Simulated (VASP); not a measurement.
# Ba3PbO (Pm-3m) in VASP: single point with r2SCAN

Aim: the single point of Ba3PbO with r2SCAN.

Program: VASP 6.6.1. These are calculated values, not measurements. Logs are shortened: lines on timing, memory, paths and dates and some standing lists are left out, and cuts for length are marked.

**1. The cell of the first run**

Symmetry: Pm-3m, No. 221, cubic system. The conventional cell has a = 5.459 Å, b = 5.459 Å, c = 5.459 Å, α = 90.00°, β = 90.00°, γ = 90.00°. Within 3.6 Å of Ba (site symmetry 4/mmm) lie 2 O at 2.73 Å. Within 5.1 Å of Pb (site symmetry m-3m) lie 12 Ba at 3.86 Å and 8 O at 4.73 Å. O (site symmetry m-3m) has 6 Ba at 2.73 Å within 3.6 Å.

**2. Single point, r2SCAN**

Input file POSCAR:

```
Ba3PbO
1.0
    5.4590000000      0.0000000000      0.0000000000
    0.0000000000      5.4590000000      0.0000000000
    0.0000000000      0.0000000000      5.4590000000
Ba Pb O
3 1 1
Direct
    0.0000000000      0.5000000000      0.5000000000
    0.5000000000      0.0000000000      0.5000000000
    0.5000000000      0.5000000000      0.0000000000
    0.0000000000      0.0000000000      0.0000000000
    0.5000000000      0.5000000000      0.5000000000
```

Input file INCAR.step1:

```
PREC     = Accurate       # precision mode
ENCUT    = 520            # plane-wave cutoff, eV
ISMEAR   = 0              # smearing method
SIGMA    = 0.15           # smearing width, eV
LREAL    = False          # projectors in reciprocal space
LASPH    = True           # aspherical terms in the spheres
NELM     = 80             # most SCF steps
NBANDS   = 33             # bands
GGA      = PE             # functional
ALGO     = Normal         # electronic algorithm
EDIFF    = 1E-4           # SCF threshold, eV
LWAVE    = True           # write WAVECAR
LCHARG   = False          # write CHGCAR
```

Input file INCAR.step2:

```
PREC     = Accurate       # precision mode
ENCUT    = 520            # plane-wave cutoff, eV
EDIFF    = 1E-7           # SCF threshold, eV
ISMEAR   = 0              # smearing method
SIGMA    = 0.15           # smearing width, eV
LREAL    = False          # projectors in reciprocal space
LASPH    = True           # aspherical terms in the spheres
NELM     = 80             # most SCF steps
ALGO     = Normal         # electronic algorithm
ISIF     = 2              # what is computed and relaxed
LWAVE    = False          # write WAVECAR
LCHARG   = True           # write CHGCAR
METAGGA  = R2SCAN         # meta-GGA
LMIXTAU  = True         
LELF     = True           # ELF
LVHAR    = True         
NBANDS   = 33             # bands
ISTART   = 1
```

Input file KPOINTS:

```
regular mesh
0
Gamma
  10 10 10
```

Potentials or basis: VASP PAW PBE potentials, release 64 (Ba_sv, Pb_d, O).

Run with:

```
$ cat potpaw_PBE.64/Ba_sv/POTCAR potpaw_PBE.64/Pb_d/POTCAR potpaw_PBE.64/O/POTCAR > POTCAR
$ cp INCAR.step1 INCAR
$ mpirun -np 1 vasp_std > vasp.out
$ cp INCAR.step2 INCAR
$ mpirun -np 1 vasp_std > vasp.out
```

OUTCAR:

```text
PREC = Accurate
   ENCUT = 520
   EDIFF = 1E-7
   ISMEAR = 0
   LREAL = False
   LASPH = True
   NELM = 80
   ISIF = 2
   METAGGA = R2SCAN
   ISTART = 1

 ion  position               nearest neighbor table
   1  0.000  0.500  0.500-   5 2.73   5 2.73   4 3.86   2 3.86   3 3.86   4 3.86   2 3.86   4 3.86
                             4 3.86   2 3.86   3 3.86   3 3.86   3 3.86   2 3.86
   2  0.500  0.000  0.500-   5 2.73   5 2.73   4 3.86   1 3.86   3 3.86   4 3.86   1 3.86   3 3.86
                             3 3.86   3 3.86   1 3.86   4 3.86   4 3.86   1 3.86
   3  0.500  0.500  0.000-   5 2.73   5 2.73   4 3.86   1 3.86   1 3.86   2 3.86   2 3.86   2 3.86
                             4 3.86   2 3.86   1 3.86   4 3.86   1 3.86   4 3.86
   4  0.000  0.000  0.000-   1 3.86   2 3.86   3 3.86   1 3.86   2 3.86   1 3.86   3 3.86   1 3.86
                             2 3.86   3 3.86   2 3.86   3 3.86
   5  0.500  0.500  0.500-   1 2.73   2 2.73   3 2.73   3 2.73   2 2.73   1 2.73

  LATTYP: Found a simple cubic cell.
 ALAT       =     5.4590000000

  Lattice vectors:

 A1 = (   5.4590000000,   0.0000000000,   0.0000000000)
 A2 = (   0.0000000000,   5.4590000000,   0.0000000000)
 A3 = (   0.0000000000,   0.0000000000,   5.4590000000)

Analysis of symmetry for initial positions (statically):
=====================================================================
 Subroutine PRICEL returns:
 Original cell was already a primitive cell.

 Routine SETGRP: Setting up the symmetry group for a
 simple cubic supercell.

 Subroutine GETGRP returns: Found 48 space group operations
 (whereof 48 operations were pure point group operations)
 out of a pool of 48 trial point group operations.

The static configuration has the point symmetry O_h .

Analysis of symmetry for dynamics (positions and initial velocities):
=====================================================================
 Subroutine PRICEL returns:
 Original cell was already a primitive cell.

 Routine SETGRP: Setting up the symmetry group for a
 simple cubic supercell.

 Subroutine GETGRP returns: Found 48 space group operations
 (whereof 48 operations were pure point group operations)
 out of a pool of 48 trial point group operations.

The dynamic configuration has the point symmetry O_h .

 Subroutine INISYM returns: Found 48 space group operations
 (whereof 48 operations are pure point group operations),
 and found     1 'primitive' translations

----------------------------------------------------------------------------------------

                                     Primitive cell

  volume of cell :     162.6819

[... 100 lines left out ...]
   ISIF   =      2    stress and relaxation
   ISYM   =      2    0-nonsym 1-usesym 2-fastsym
   POTIM  = 0.5000    time-step for ionic-motion
   TEBEG  =    0.0;   TEEND  =   0.0 temperature during run
   PSTRESS=    0.0 pullay stress
   NELECT =      50.0000    total number of electrons
   NUPDOWN=      -1.0000    fix difference up-down
   EMIN   =  10.00;   EMAX   =-10.00  energy-range for DOS
   EFERMI =   0.00;   METHOD = LEGACY
   ISMEAR =     0;   SIGMA  =   0.15  broadening in eV -4-tet -1-fermi 0-gaus
   EFERMI_NEDOS =   21; number of points for ismear=-14 and -15
   IALGO  =     38    algorithm
   IMIX   =      4    mixing-type and parameters
     AMIX     =   0.40;   BMIX     =  1.00
     AMIX_MAG =   1.60;   BMIX_MAG =  1.00
  volume/ion in A,a.u.               =      32.54       219.57
  Fermi-wavevector in a.u.,A,eV,Ry     =   1.104804  2.087776 16.607148  1.220591
  Thomas-Fermi vector in A             =   2.241282
   LORBIT       =      0    0 simple, 1 ext, 2 COOP (PROOUT), +10 PAW based schemes
   METAGGA = R2SCAN    functional components
   LHFCALC =     F    Hartree Fock is set to
   AEXX    =    0.0000 exact exchange contribution
   IVDW    =     0    specifies the selected vdW correction
   LEPSILON=     F    determine dielectric tensor
   LRPA    =     F    only Hartree local field effects (RPA)
 non-spin polarized calculation
 Gauss-broadening in eV      SIGMA  =   0.15
  energy-cutoff  :      520.00
  volume of cell :      162.68
 maximum number of plane-waves:      4416
 NGX is ok and might be reduce to    42
   NGX = 21   NGY = 21   NGZ = 21

 number of electron      50.0000002 magnetization

 Free energy of the ion-electron system (eV)
  ---------------------------------------------------
  ext. energy  EPLUGINS =         0.00000000
  ---------------------------------------------------
  free energy    TOTEN  =      -149.35254126 eV

  energy without entropy =     -149.34995787  energy(sigma->0) =     -149.35124957

 E-fermi :   4.0208     XC(G=0):  -9.6373

 val. band max:        4.0133485215   @ k =   0.1000   0.0000   0.0000
 cond. band min:       4.1213388283   @ k =   0.1000   0.1000   0.0000
 fundamental gap:      0.1079903068
 Fermi energy:         4.0208017849

 k-point     1 :       0.0000    0.0000    0.0000
  band No.  band energies     occupation
      1     -25.6231      2.00000
      2     -25.3552      2.00000
      3     -25.3552      2.00000
      4     -15.0354      2.00000
      5     -12.3092      2.00000
      6     -12.3092      2.00000
[... 853 lines left out ...]
     32       7.5426      0.00000
     33       8.1984      0.00000

 [... further k-points ...]

------------------------ aborting loop because EDIFF is reached ----------------------------------------

  FORCE on cell =-STRESS in cart. coord.  units (eV):
  Direction    XX          YY          ZZ          XY          YZ          ZX
  --------------------------------------------------------------------------------------
  -------------------------------------------------------------------------------------
  Total        1.4811966      1.4811966      1.4811966     -0.0000000     -0.0000000      0.0000000
  in kB       14.5876054     14.5876054     14.5876054     -0.0000000     -0.0000000      0.0000000
  external PRESSURE =      14.5876054 kB  Pullay stress =       0.0000000 kB

 VOLUME and BASIS-vectors are now :
 -----------------------------------------------------------------------------
  energy-cutoff  :      520.00
  volume of cell :      162.68
      direct lattice vectors                 reciprocal lattice vectors
     5.459000000  0.000000000  0.000000000     0.183183733  0.000000000  0.000000000
     0.000000000  5.459000000  0.000000000     0.000000000  0.183183733  0.000000000
     0.000000000  0.000000000  5.459000000     0.000000000  0.000000000  0.183183733

 POSITION                                       TOTAL-FORCE (eV/Angst)
 -----------------------------------------------------------------------------------
      0.00000      2.72950      2.72950         0.000000      0.000000      0.000000
      2.72950      0.00000      2.72950         0.000000      0.000000      0.000000
      2.72950      2.72950      0.00000         0.000000      0.000000      0.000000
      0.00000      0.00000      0.00000         0.000000      0.000000      0.000000
      2.72950      2.72950      2.72950         0.000000      0.000000      0.000000
 -----------------------------------------------------------------------------------
    total drift:                                0.000000     -0.000000     -0.000000

  FREE ENERGIE OF THE ION-ELECTRON SYSTEM (eV)
  ---------------------------------------------------
  free  energy   TOTEN  =      -149.3525412650 eV

  energy  without entropy=     -149.3499578681  energy(sigma->0) =     -149.35124957
```

It took 10 min on 1 thread of Intel Xeon 6975P-C (Granite Rapids), shared host; peak memory 0.48 GiB.

Results:

* Free energy: -149.3525 eV
* Pressure: 1.5 GPa
* Band gap on the k mesh: zero (bands 25 and 26 overlap by 0.20 eV)

Caveat: the PAW data sets were made with another functional, which shifts forces and pressure a little; spin-orbit coupling is left out, which moves the levels of the heavy elements.

The gap in the log of VASP goes by the Fermi energy; the results here count the filled bands.